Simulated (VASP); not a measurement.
# Ta3Ru (I4mm) in VASP: single point with PBEsol

Aim: the single point of Ta3Ru with PBEsol.

Everything below comes from runs of VASP 6.6.1. Logs are shortened: lines on timing, memory, paths and dates and some standing lists are left out, and cuts for length are marked.

### 1 The cell of the first run

It takes space group I4mm (No. 107, tetragonal). Conventional cell: a = 4.520 Å, b = 4.520 Å, c = 6.392 Å, α = 90.00°, β = 90.00°, γ = 90.00°. Within 3.5 Å of Ta (site symmetry 2mm) lie 4 Ru at 2.68 to 2.86 Å and 10 Ta at 2.73 to 3.20 Å. Ta (site symmetry 4mm) has 8 Ta at 2.73 to 2.80 Å and 6 Ru at 3.10 to 3.29 Å within 3.6 Å. Within 3.5 Å of Ru (site symmetry 4mm) lie 14 Ta at 2.68 to 3.29 Å.

### 2 Single point, PBEsol (atoms displaced along a vibrational mode)

Input file INCAR:

```
SYSTEM = Ta3Ru
ALGO = Normal
EDIFF = 1E-6
ENCUT = 500
GGA = PS
GGA_COMPAT = .False.
ISIF = 2
ISMEAR = 0
LASPH = .True.
LCHARG = .True.
LELF = .True.
LREAL = .False.
LVHAR = .True.
LWAVE = .False.
NBANDS = 32
NELM = 120
PREC = Accurate
SIGMA = 0.15
```

Input file KPOINTS:

```
k-points
0
Gamma
  14 14 14
  0 0 0
```

Input file POSCAR:

```
Ta3Ru
1.0
    0.0000000000      3.1961400295      3.1961400295
    3.1961400295      0.0000000000      3.1961400295
    3.1961400295      3.1961400295      0.0000000000
Ta Ru
3 1
Direct
    0.2434830266      0.2565169734      0.2434830266
    0.7434830266      0.7565169734      0.7434830266
    0.5032036756      0.4967963244      0.5032036756
    0.0175993541     -0.0175993541      0.0175993541
```

Potentials or basis: VASP PAW PBE potentials, release 64 (Ta_pv, Ru_pv).

The run is started by

```bash
cat potpaw_PBE.64/Ta_pv/POTCAR potpaw_PBE.64/Ru_pv/POTCAR > POTCAR
mpirun -np 1 vasp_std > vasp.out
```

OUTCAR:

```text
SYSTEM = Ta3Ru
   EDIFF = 1E-6
   ENCUT = 500
   GGA = PS
   ISIF = 2
   ISMEAR = 0
   LASPH = .True.
   LREAL = .False.
   NELM = 120
   PREC = Accurate

 ion  position               nearest neighbor table
   1  0.243  0.257  0.243-   4 2.68   4 2.68   3 2.73   3 2.73   3 2.80   3 2.80   4 2.86   4 2.86
                             2 3.20   2 3.20   2 3.20   2 3.20   2 3.20   2 3.20
   2  0.743  0.757  0.743-   4 2.68   4 2.68   3 2.73   3 2.73   3 2.80   3 2.80   4 2.86   4 2.86
                             1 3.20   1 3.20   1 3.20   1 3.20   1 3.20   1 3.20
   3  0.503  0.497  0.503-   2 2.73   1 2.73   1 2.73   2 2.73   1 2.80   1 2.80   2 2.80   2 2.80
                             4 3.10   4 3.20   4 3.20   4 3.20   4 3.20   4 3.29
   4  0.018  0.982  0.018-   1 2.68   2 2.68   2 2.68   1 2.68   2 2.86   1 2.86   2 2.86   1 2.86
                             3 3.10   3 3.20   3 3.20   3 3.20   3 3.20   3 3.29

  LATTYP: Found a face centered cubic cell.
 ALAT       =     6.3922800590

  Lattice vectors:

 A1 = (   0.0000000000,   3.1961400295,   3.1961400295)
 A2 = (   3.1961400295,   0.0000000000,   3.1961400295)
 A3 = (   3.1961400295,   3.1961400295,   0.0000000000)

Analysis of symmetry for initial positions (statically):
=====================================================================
 Subroutine PRICEL returns:
 Original cell was already a primitive cell.

 Routine SETGRP: Setting up the symmetry group for a
 face centered cubic supercell.

 Subroutine GETGRP returns: Found  8 space group operations
 (whereof  8 operations were pure point group operations)
 out of a pool of 48 trial point group operations.

The static configuration has the point symmetry C_4v.

Analysis of symmetry for dynamics (positions and initial velocities):
=====================================================================
 Subroutine PRICEL returns:
 Original cell was already a primitive cell.

 Routine SETGRP: Setting up the symmetry group for a
 face centered cubic supercell.

 Subroutine GETGRP returns: Found  8 space group operations
 (whereof  8 operations were pure point group operations)
 out of a pool of 48 trial point group operations.

The dynamic configuration has the point symmetry C_4v.

 Subroutine INISYM returns: Found  8 space group operations
 (whereof  8 operations are pure point group operations),
 and found     1 'primitive' translations

----------------------------------------------------------------------------------------

                                     Primitive cell

  volume of cell :      65.2991

  direct lattice vectors                    reciprocal lattice vectors
     0.000000000  3.196140029  3.196140029    -0.156438703  0.156438703  0.156438703
     3.196140029  0.000000000  3.196140029     0.156438703 -0.156438703  0.156438703
     3.196140029  3.196140029  0.000000000     0.156438703  0.156438703 -0.156438703

  length of vectors
     4.520024577  4.520024577  4.520024577     0.270959781  0.270959781  0.270959781

  position of ions in fractional coordinates (direct lattice)
     0.243483027  0.256516973  0.243483027
     0.743483027  0.756516973  0.743483027
     0.503203676  0.496796324  0.503203676
     0.017599354  0.982400646  0.017599354

  ion indices of the primitive-cell ions
   primitive index   ion index
                 1           1
                 2           2
                 3           3
                 4           4

----------------------------------------------------------------------------------------

 KPOINTS: k-points

Automatic generation of k-mesh.
 Grid dimensions read from file:
 generate k-points for:   14   14   14

 Generating k-lattice:

  Cartesian coordinates                     Fractional coordinates (reciprocal lattice)
    -0.011174193  0.011174193  0.011174193     0.071428571  0.000000000  0.000000000
     0.011174193 -0.011174193  0.011174193     0.000000000  0.071428571  0.000000000
     0.011174193  0.011174193 -0.011174193     0.000000000  0.000000000  0.071428571

  Length of vectors
     0.019354270  0.019354270  0.019354270

  Shift w.r.t. Gamma in fractional coordinates (k-lattice)
     0.000000000  0.000000000  0.000000000

 Subroutine IBZKPT returns following result:
 ===========================================

 Found    244 irreducible k-points:

 Following reciprocal coordinates:
            Coordinates               Weight
  0.000000  0.000000  0.000000      1.000000
  0.071429  0.000000  0.000000      8.000000
  0.142857  0.000000  0.000000      8.000000
  0.214286  0.000000  0.000000      8.000000
  0.285714  0.000000  0.000000      8.000000
  0.357143  0.000000  0.000000      8.000000
[... 16 lines left out ...]
 -0.428571  0.071429  0.000000     16.000000
  0.071429  0.000000 -0.428571      8.000000
 [... further k-points ...]
   k-points           NKPTS =    244   k-points in BZ     NKDIM =    244   number of bands    NBANDS=     32
   number of dos      NEDOS =    301   number of ions     NIONS =      4
   total plane-waves  NPLWV =  46656
   dimension x,y,z NGX =    36 NGY =   36 NGZ =   36
   dimension x,y,z NGXF=    72 NGYF=   72 NGZF=   72
   ions per type =               3   1
   NGX,Y,Z   is equivalent  to a cutoff of  13.24, 13.24, 13.24 a.u.
   NGXF,Y,Z  is equivalent  to a cutoff of  26.48, 26.48, 26.48 a.u.
 SYSTEM =  Ta3Ru
   PREC   = accura    normal or accurate (medium, high low for compatibility)
   ISTART =      0    job   : 0-new  1-cont  2-samecut
   ICHARG =      2    charge: 1-file 2-atom 10-const
   ISPIN  =      1    spin polarized calculation?
   LNONCOLLINEAR =      F non collinear calculations
   LSORBIT =      F    spin-orbit coupling
   LASPH  =      T    aspherical Exc in radial PAW
   ENCUT  =  500.0 eV  36.75 Ry    6.06 a.u.   8.24  8.24  8.24*2*pi/ulx,y,z
   NELM   =    120;   NELMIN=  2; NELMDL= -5     # of ELM steps
   EDIFF  = 0.1E-05   stopping-criterion for ELM
   LREAL  =      F    real-space projection
   EDIFFG = 0.1E-04   stopping-criterion for IOM
   NSW    =      0    number of steps for IOM
   IBRION =     -1    ionic relax: 0-MD 1-quasi-New 2-CG
   NFREE  =      0    steps in history (QN), initial steepest desc. (CG)
   ISIF   =      2    stress and relaxation
   ISYM   =      2    0-nonsym 1-usesym 2-fastsym
   POTIM  = 0.5000    time-step for ionic-motion
   TEBEG  =    0.0;   TEEND  =   0.0 temperature during run
   PSTRESS=    0.0 pullay stress
   NELECT =      47.0000    total number of electrons
   NUPDOWN=      -1.0000    fix difference up-down
   EMIN   =  10.00;   EMAX   =-10.00  energy-range for DOS
   EFERMI =   0.00;   METHOD = LEGACY
   ISMEAR =     0;   SIGMA  =   0.15  broadening in eV -4-tet -1-fermi 0-gaus
   EFERMI_NEDOS =   21; number of points for ismear=-14 and -15
   IALGO  =     38    algorithm
   IMIX   =      4    mixing-type and parameters
     AMIX     =   0.40;   BMIX     =  1.00
     AMIX_MAG =   1.60;   BMIX_MAG =  1.00
  volume/ion in A,a.u.               =      16.32       110.17
  Fermi-wavevector in a.u.,A,eV,Ry     =   1.467140  2.772493 29.286550  2.152501
  Thomas-Fermi vector in A             =   2.582794
   LORBIT       =      0    0 simple, 1 ext, 2 COOP (PROOUT), +10 PAW based schemes
   GGA     = PS    functional components
   LHFCALC =     F    Hartree Fock is set to
   AEXX    =    0.0000 exact exchange contribution
   IVDW    =     0    specifies the selected vdW correction
   LEPSILON=     F    determine dielectric tensor
   LRPA    =     F    only Hartree local field effects (RPA)
 non-spin polarized calculation
 Gauss-broadening in eV      SIGMA  =   0.15
  energy-cutoff  :      500.00
  volume of cell :       65.30
 maximum number of plane-waves:      1676
 NGX is ok and might be reduce to    36
   NGX = 17   NGY = 17   NGZ = 17

 number of electron      47.0000002 magnetization

 Free energy of the ion-electron system (eV)
  ---------------------------------------------------
  ext. energy  EPLUGINS =         0.00000000
  ---------------------------------------------------
  free energy    TOTEN  =       -48.56366417 eV

  energy without entropy =      -48.53658117  energy(sigma->0) =      -48.55012267

 E-fermi :   7.3307     XC(G=0): -13.2288

 val. band max:        7.3254469476   @ k =   0.5000   0.4286   0.0714
 cond. band min:       7.3355992788   @ k =   0.5000   0.0714  -0.4286
 fundamental gap:      0.0101523312
 Fermi energy:         7.3307412644

 k-point     1 :       0.0000    0.0000    0.0000
  band No.  band energies     occupation
      1     -35.4094      2.00000
      2     -35.4094      2.00000
      3     -35.4017      2.00000
      4     -26.7994      2.00000
      5     -26.7994      2.00000
      6     -26.7691      2.00000
[... 24 lines left out ...]
     31      12.8287      0.00000
     32      12.8295      0.00000

 k-point     2 :       0.0714    0.0000    0.0000
  band No.  band energies     occupation
      1     -35.4095      2.00000
      2     -35.4094      2.00000
      3     -35.4018      2.00000
      4     -26.8329      2.00000
      5     -26.8099      2.00000
      6     -26.7828      2.00000
[... 24 lines left out ...]
     31      12.3370      0.00000
     32      12.8568      0.00000

 k-point     3 :       0.1429    0.0000    0.0000
  band No.  band energies     occupation
      1     -35.4098      2.00000
      2     -35.4094      2.00000
      3     -35.4020      2.00000
      4     -26.8713      2.00000
      5     -26.8329      2.00000
      6     -26.8132      2.00000
[... 24 lines left out ...]
     31      12.0185      0.00000
     32      12.8081      0.00000

 k-point     4 :       0.2143    0.0000    0.0000
  band No.  band energies     occupation
      1     -35.4102      2.00000
      2     -35.4094      2.00000
      3     -35.4022      2.00000
      4     -26.8920      2.00000
      5     -26.8584      2.00000
      6     -26.8414      2.00000
[... 654 lines left out ...]
     31      11.5976      0.00000
     32      12.0270      0.00000

 k-point    23 :      -0.4286    0.0714    0.0000
  band No.  band energies     occupation
      1     -35.4113      2.00000
      2     -35.4088      2.00000
      3     -35.4033      2.00000
      4     -26.9285      2.00000
      5     -26.9035      2.00000
      6     -26.8490      2.00000
[... 24 lines left out ...]
     31      11.6580      0.00000
     32      11.8645      0.00000

 k-point    24 :       0.0714    0.0000   -0.4286
  band No.  band energies     occupation
      1     -35.4114      2.00000
      2     -35.4085      2.00000
      3     -35.4035      2.00000
      4     -26.9170      2.00000
      5     -26.9149      2.00000
      6     -26.8502      2.00000
[... 24 lines left out ...]
     31      11.6027      0.00000
     32      11.9424      0.00000

 [... further k-points ...]

------------------------ aborting loop because EDIFF is reached ----------------------------------------

  FORCE on cell =-STRESS in cart. coord.  units (eV):
  Direction    XX          YY          ZZ          XY          YZ          ZX
  --------------------------------------------------------------------------------------
  -------------------------------------------------------------------------------------
  Total        0.7474414      0.4191143      0.7474414      0.0000000      0.0000000      0.0000000
  in kB       18.3391991     10.2833752     18.3391991      0.0000000      0.0000000      0.0000000
  external PRESSURE =      15.6539245 kB  Pullay stress =       0.0000000 kB

 VOLUME and BASIS-vectors are now :
 -----------------------------------------------------------------------------
  energy-cutoff  :      500.00
  volume of cell :       65.30
      direct lattice vectors                 reciprocal lattice vectors
     0.000000000  3.196140029  3.196140029    -0.156438703  0.156438703  0.156438703
     3.196140029  0.000000000  3.196140029     0.156438703 -0.156438703  0.156438703
     3.196140029  3.196140029  0.000000000     0.156438703  0.156438703 -0.156438703

 POSITION                                       TOTAL-FORCE (eV/Angst)
 -----------------------------------------------------------------------------------
      1.59807      1.55641      1.59807         0.000000      0.956085      0.000000
      4.79421      4.75255      4.79421        -0.000000      0.956085     -0.000000
      3.19614      3.21662      3.19614         0.000000     -0.437788      0.000000
      3.19614      0.11250      3.19614         0.000000     -1.474382      0.000000
 -----------------------------------------------------------------------------------
    total drift:                               -0.000000     -0.000079     -0.000000

  FREE ENERGIE OF THE ION-ELECTRON SYSTEM (eV)
  ---------------------------------------------------
  free  energy   TOTEN  =       -48.5636641730 eV

  energy  without entropy=      -48.5365811732  energy(sigma->0) =      -48.55012267
```

Wall time 15 min (1 thread of Oxide Virtual Turin-like, shared host); peak memory 0.48 GiB.

What came out:

```
Free energy            : -48.5637 eV
Pressure               : 1.6 GPa
Largest force          : 1.474 eV/Å
Band gap on the k mesh : zero (an odd number of electrons rules out a gap without spin polarisation)
```

Forces in eV/Å, atoms in the order of the input:
```
Ta   0.000  0.956  0.000
Ta   0.000  0.956  0.000
Ta   0.000 -0.438  0.000
Ru   0.000 -1.474  0.000
```

Stress tensor (GPa, compression positive):
```
1.83 0.00 0.00
0.00 1.03 0.00
0.00 0.00 1.83
```

Caveat: the cell differs from its parent crystal (atoms displaced along a vibrational mode); the PAW data sets were made with another functional, which shifts forces and pressure a little; spin-orbit coupling is left out, which moves the levels of the heavy elements.
